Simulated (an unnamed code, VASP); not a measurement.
# GaPO4 in two plane-wave programs, part 2 of 2

Wanted: the spread between two codes on one cell, functional and k mesh.

VASP 6.6.1 and the unnamed code.

So far. Step 2 (VASP: single point, LDA): The run ends at a pressure of 0.48 GPa, with forces up to 0.71 eV/Å.

### 3. The unnamed code: single point, LDA

Level of this step: the unnamed code beside VASP: Kohn-Sham DFT, plane waves, LDA (unnamed code).

The unnamed code runs on its default PAW (the set named soft_2) files.

The same cell, functional (in two slightly different forms), mesh and smearing now go to the unnamed code, which takes its cutoff from its data sets.

The input, input.yaml:

```yaml
crystal:
  lattice:
    - [4.899, 0.0, 0.0]
    - [-2.4495, 4.2426584531, 0.0]
    - [0.0, 0.0, 11.034]
  atoms:
    - { symbol: Ga, position: [0.5435, 0.5435, 0.0] }
    - { symbol: Ga, position: [0.0, 0.4565, 0.6666666667] }
    - { symbol: Ga, position: [0.4565, 0.0, 0.3333333333] }
    - { symbol: P, position: [0.5442, 0.5442, 0.5] }
    - { symbol: P, position: [0.0, 0.4558, 0.1666666667] }
    - { symbol: P, position: [0.4558, 0.0, 0.8333333333] }
    - { symbol: O, position: [0.5913, 0.8627, 0.4610333333] }
    - { symbol: O, position: [0.1373, 0.7286, 0.7943666667] }
    - { symbol: O, position: [0.2714, 0.4087, 0.1277] }
    - { symbol: O, position: [0.8627, 0.5913, 0.5389666667] }
    - { symbol: O, position: [0.7286, 0.1373, 0.2056333333] }
    - { symbol: O, position: [0.4087, 0.2714, 0.8723] }
    - { symbol: O, position: [0.5931, 0.91, 0.9405333333] }
    - { symbol: O, position: [0.09, 0.6831, 0.2738666667] }
    - { symbol: O, position: [0.3169, 0.4069, 0.6072] }
    - { symbol: O, position: [0.91, 0.5931, 0.0594666667] }
    - { symbol: O, position: [0.6831, 0.09, 0.7261333333] }
    - { symbol: O, position: [0.4069, 0.3169, 0.3928] }
hamiltonian:
  xc: lda
  pseudopotentials: { kind: paw }
kpoints:
  mp_grid: { grid: [5, 5, 2] }
scf:
  occupations: { method: gaussian, width: 0.01 }
  n_extra_bands: 8
output:
  forces: true
  stress: true
  eigenvalues: true
```

The run is started by

```console
$ dft run input.yaml --threads 8 --pin off --max-ram 18432MiB --backend cpu --events-out ev --progress --plain --runs-dir out
```

Numbers of over 12 decimals in the logs are rounded to 6 here.

The program printed:

```text
scf.n_extra_bands = 8 over 63 filled bands (N_el = 126.0): the run solves 71 bands
Engine: dft, aarch64-unknown-linux-gnu
Pseudopotentials: kind: paw
Pseudopotential: Ga, paw, valence charge 13, recommended cutoff 420 eV (normal), Ga.paw
Pseudopotential: P, paw, valence charge 5, recommended cutoff 420 eV (normal), P.paw
Pseudopotential: O, paw, valence charge 6, recommended cutoff 420 eV (normal), O.paw
Functional definition: SPW92
  exchange = slater_x
  correlation = pw_c
Crystal: 18 atoms, lattice volume = 229.339 Å³
Basis set: ecut = 420 eV, 4495 PW (Γ)
Bands: 71, of which v1, the nominal top of the filled ones, is band 63 counted from 1 (62 counted from 0)
Symmetry: 6 space group operations
Space group: P3121 (ITA 152), of the structure as read, at distance tolerance 6.1e-5 Å
k-points: 10 of 50 (time reversal used)
Non-local potential: Ga, projectors of the file, l = 0: 2, l = 1: 2, l = 2: 3, l = 3: 1
Non-local potential: P, projectors of the file, l = 0: 2, l = 1: 2, l = 2: 2
Non-local potential: O, projectors of the file, l = 0: 2, l = 1: 2, l = 2: 1
PAW form: soft (Blöchl's): semilocal exchange-correlation on the pseudo side does not see the compensation charge
PAW frozen core: Ga, regenerated for the run's functional, and the local potential with it (the file was generated under x = pbe(κ = 0.804, μ = 0.219515), c = pbe(β = 0.066725))
PAW frozen core: P, regenerated for the run's functional, and the local potential with it (the file was generated under x = pbe(κ = 0.804, μ = 0.219515), c = pbe(β = 0.066725))
PAW frozen core: O, regenerated for the run's functional, and the local potential with it (the file was generated under x = pbe(κ = 0.804, μ = 0.219515), c = pbe(β = 0.066725))
PAW one-centre angular grid: Ga, 590 points (default); XC on 64 Gauss nodes
PAW one-centre angular grid: P, 110 points (default); XC on 64 Gauss nodes
PAW one-centre angular grid: O, 110 points (default); XC on 64 Gauss nodes
Initial density: superposition of atomic densities (neutral atoms: chi_scale 0, normalization atom), corrected by the library's trained network
Initial wavefunctions: pseudopotential atomic-orbital guess
Functional: x = slater, c = lda
SCF iter   1: F=—  HF=-19970.682310 eV  |F-HF|=—  |Δ(HF+E_count)|=         —  Δρ=1.45e-2  dr2=4.15e-1  ethr=1.77e-3  ⟨swp⟩=10.4  Hψ=3967  notcnv=0
preconditioner: auto → Resta (q_TF=auto, 2.469 Å⁻¹)  ε∞=3.9  [insulator: Δε(μ)=4.497 eV  Ē_g=16.080 eV  σ=0.010 eV  W_gap=1.00  n_scr=50 (ndim 8)  ℏωp=27.5 eV  f_vac=0.151  D(μ)=0.00/eV (n_scr^D=0)  ε∞_Penn≈3.9]
SCF iter   2: F=—  HF=-19970.561904 eV  |F-HF|=—  |Δ(HF+E_count)|=   1.20e-1  Δρ=3.55e-3  dr2=1.68e-2  ethr=3.29e-4  ⟨swp⟩=3.5  Hψ=1320  notcnv=0  defer=24
SCF iter   3: F=—  HF=-19970.557724 eV  |F-HF|=—  |Δ(HF+E_count)|=   4.18e-3  Δρ=1.69e-3  dr2=5.38e-3  ethr=1.33e-5  ⟨swp⟩=4.5  Hψ=1228  notcnv=0  defer=24
SCF iter   4: F=—  HF=-19970.556416 eV  |F-HF|=—  |Δ(HF+E_count)|=   1.31e-3  Δρ=3.43e-4  dr2=2.23e-4  ethr=4.27e-6  ⟨swp⟩=3.3  Hψ=1279  notcnv=0  defer=24
SCF iter   5: F=—  HF=-19970.556334 eV  |F-HF|=—  |Δ(HF+E_count)|=   8.15e-5  Δρ=1.52e-4  dr2=5.00e-5  ethr=1.77e-7  ⟨swp⟩=2.5  Hψ=1289  notcnv=0  defer=24
SCF iter   6: F=—  HF=-19970.556092 eV  |F-HF|=—  |Δ(HF+E_count)|=   2.42e-4  Δρ=3.68e-5  dr2=3.87e-6  ethr=3.97e-8  ⟨swp⟩=2.2  Hψ=1207  notcnv=0  defer=24
SCF iter   7: F=—  HF=-19970.556094 eV  |F-HF|=—  |Δ(HF+E_count)|=   1.59e-6  Δρ=6.27e-6  dr2=1.21e-7  ethr=3.07e-9  ⟨swp⟩=3.0  Hψ=1511  notcnv=0  defer=24
SCF iter   8: F=-19970.556094 eV  HF=-19970.556094 eV  |F-HF|=3.67e-8  |Δ(HF+E_count)|=   6.30e-8  Δρ=5.14e-6  dr2=4.64e-8  ethr=7.94e-11  ⟨swp⟩=17.1  Hψ=3379  notcnv=0
SCF 1 converged in 8 iterations: F = -19970.556094 eV  dr2 = 4.64e-8
  greatest PAW one-centre occupation: 0.996 electrons in one spin orbital (limit 2), on the Ga atom at site 1 (counted from 0), in its partial waves of l = 2
SCF converged after 8 iterations
Free energy (F): -19970.556094 eV
Harris-Foulkes:  -19970.556094 eV  (|F-HF|=3.67e-8)
Internal energy: -19970.556094 eV  (E = F + TS)
E sigma→0 (E₀):  -19970.556094 eV
Fermi energy:    5.341358 eV
--- Per-component energies (eV) ---
  E_band       = -659.962778
  E_kinetic    = 2702.710903
  E_local      = -12600.100250  (includes V_loc(G=0)·N_el)
  E_nonlocal   = 2004.614530
  E_hartree    = 5237.328730
  E_xc         = -1256.906546
  E_vxc        = -1474.647224  (∫ρ·V_xc dr)
  E_paw        = -9162.226111  (= ΣΔE_a)
  E_vpaw       = -1767.227462  (= ΣTr[D̂ρ^β])
  E_aug_tail   = 0.030043  (compensation charges beyond the density's cutoff)
  E_ewald      = -6902.707947
  E_core_change = 6.700552  (= ΣΔE_core)
  E_smearing   = -0.000000  (= −TS)
  E_closure    = -0.000000  (closes the sum)
  Σ components = -19970.556094   (vs F -19970.556094, Δ=0.00e0)
--- Forces (eV/Å), atoms counted from 1 ---
  atom   1  Ga     0.02315583     0.04010708     0.00000000
  atom   2  Ga     0.02315583    -0.04010708    -0.00000000
  atom   3  Ga    -0.04631166     0.00000000     0.00000000
  atom   4  P     -0.23286982    -0.40334236    -0.00000000
  atom   5  P     -0.23286982     0.40334236     0.00000000
  atom   6  P      0.46573964     0.00000000    -0.00000000
  atom   7  O     -0.26364758     0.50216328    -0.23607610
  atom   8  O     -0.30306237    -0.47940715    -0.23607610
  atom   9  O      0.56670995    -0.02275614    -0.23607610
  atom  10  O      0.56670995     0.02275614     0.23607610
  atom  11  O     -0.26364758    -0.50216328     0.23607610
  atom  12  O     -0.30306237     0.47940715     0.23607610
  atom  13  O      0.11965641    -0.21170308     0.28340418
  atom  14  O      0.12351204     0.20947703     0.28340418
  atom  15  O     -0.24316845     0.00222605     0.28340418
  atom  16  O     -0.24316845    -0.00222605    -0.28340418
  atom  17  O      0.11965641     0.21170308    -0.28340418
  atom  18  O      0.12351204    -0.20947703    -0.28340418
  max |Σ_I F_I| component: 2.22e-16 eV/Å
--- Stress (GPa, compression-positive) ---
       -0.256562       0.000000       0.000000
        0.000000      -0.256562      -0.000000
        0.000000      -0.000000      -0.814174
  P = ⅓ Tr σ = -0.4424 GPa (-4.424 kbar)
--- Band table (eV; the first three rows and the last of 10) ---
  k-point 0: bands = [... 59 lower, 2.5442, 2.8458, 2.9109, 2.9109, 7.6695, 9.3750, 9.3750, 11.4775, ... 4 higher]
  k-point 1: bands = [... 59 lower, 2.8249, 2.8427, 2.8427, 2.9313, 8.2294, 8.2294, 10.0654, 11.2772, ... 4 higher]
  k-point 2: bands = [... 59 lower, 2.5615, 2.8340, 2.8968, 2.9584, 8.2358, 9.4643, 9.6145, 11.3642, ... 4 higher]
  k-point 9: bands = [... 59 lower, 2.7463, 2.8331, 2.9153, 2.9593, 9.5947, 9.6238, 9.9322, 11.2856, ... 4 higher]
```

Elapsed: 4.7 s, on 8 threads of Arm Neoverse N1, shared host; peak memory 0.85 GiB; 34 s of CPU time.

The run ends at a pressure of -0.44 GPa, with forces up to 0.61 eV/Å.

### 4. Side by side

Known differences besides the PAW data sets themselves: the two LDA forms differ slightly; the cutoff is 420 eV in the unnamed code and 520 eV in VASP; the unnamed code makes its cores anew for this functional, VASP keeps those of its PBE data sets. Total energies have different zeros and are not compared.

The two programs side by side:

| quantity | unnamed code | VASP | difference |
| --- | --- | --- | --- |
| pressure (GPa) | -0.44 | 0.48 | -0.92 |
| gap on the k mesh (eV) | 4.656 | 4.656 | 0.000 |

Forces on 10 of the 18 atoms, picked by the larger force of the two programs (eV/Å; atoms numbered as in POSCAR):

| atom | unnamed code x, y, z | VASP x, y, z |
| --- | --- | --- |
| P4 | -0.233, -0.403, 0.000 | -0.219, -0.380, 0.000 |
| P5 | -0.233, 0.403, 0.000 | -0.219, 0.380, 0.000 |
| P6 | 0.466, 0.000, 0.000 | 0.439, 0.000, 0.000 |
| O7 | -0.264, 0.502, -0.236 | -0.291, 0.599, -0.241 |
| O8 | -0.303, -0.479, -0.236 | -0.373, -0.552, -0.241 |
| O9 | 0.567, -0.023, -0.236 | 0.665, -0.047, -0.241 |
| O10 | 0.567, 0.023, 0.236 | 0.665, 0.047, 0.241 |
| O11 | -0.264, -0.502, 0.236 | -0.291, -0.599, 0.241 |
| O12 | -0.303, 0.479, 0.236 | -0.373, 0.552, 0.241 |
| O14 | 0.124, 0.209, 0.283 | 0.090, 0.250, 0.362 |

The forces differ by 47 meV/Å r.m.s., which is 15.6 % of the r.m.s. force of 0.30 eV/Å (both taken over all components). The unnamed code's pressure holds a Pulay correction of 0.88 GPa; VASP's holds none.

### 5. Looking for the cause

The difference is large enough to ask for its cause, so further runs change the set-up of one program at a time, as the table lists.

| run | r.m.s. force difference (% of the r.m.s. force) |
| --- | --- |
| as above | 16 |
| cores kept as stored, as VASP does, whose cores stay as stored | 6.6 |
| norm-conserving potentials (cutoff 1143 eV) | 47 |

Wall times of the further runs, in the table's order: the unnamed code 4.6 s and the unnamed code 20 s, on 8 threads of Arm Neoverse N1, shared host.

### 6. Outcome

```json
{"r.m.s. force difference (single point, LDA)": "16 % of the r.m.s. force", "difference in pressure (single point, LDA)": "-0.92 GPa"}
```

In words: The r.m.s. force difference is 16 % of the r.m.s. force (single point, LDA), beyond the 3 % picked in this series as the mark of a large difference. For single point, LDA: with cores kept as stored, as VASP does, whose cores stay as stored the r.m.s. force difference shrinks in size, from 16 to 6.6 % of the r.m.s. force. 1 further run on this material is not shown. Differences of this kind measure data sets and numerical settings, not the functional's error against experiment.

[Lines on the potential files, build, host, timing and source positions are cut from VASP's logs without a mark.]

[Logs are printed without paths, hosts, clocks, repeated set-up lines and the standing remarks that a program may print on its own settings, such as how far it seeks lower states.]

[Hosts, paths, dates, database ids (printed as entryN), source tags and the programs' standing remarks are cut or masked in the printed files.]
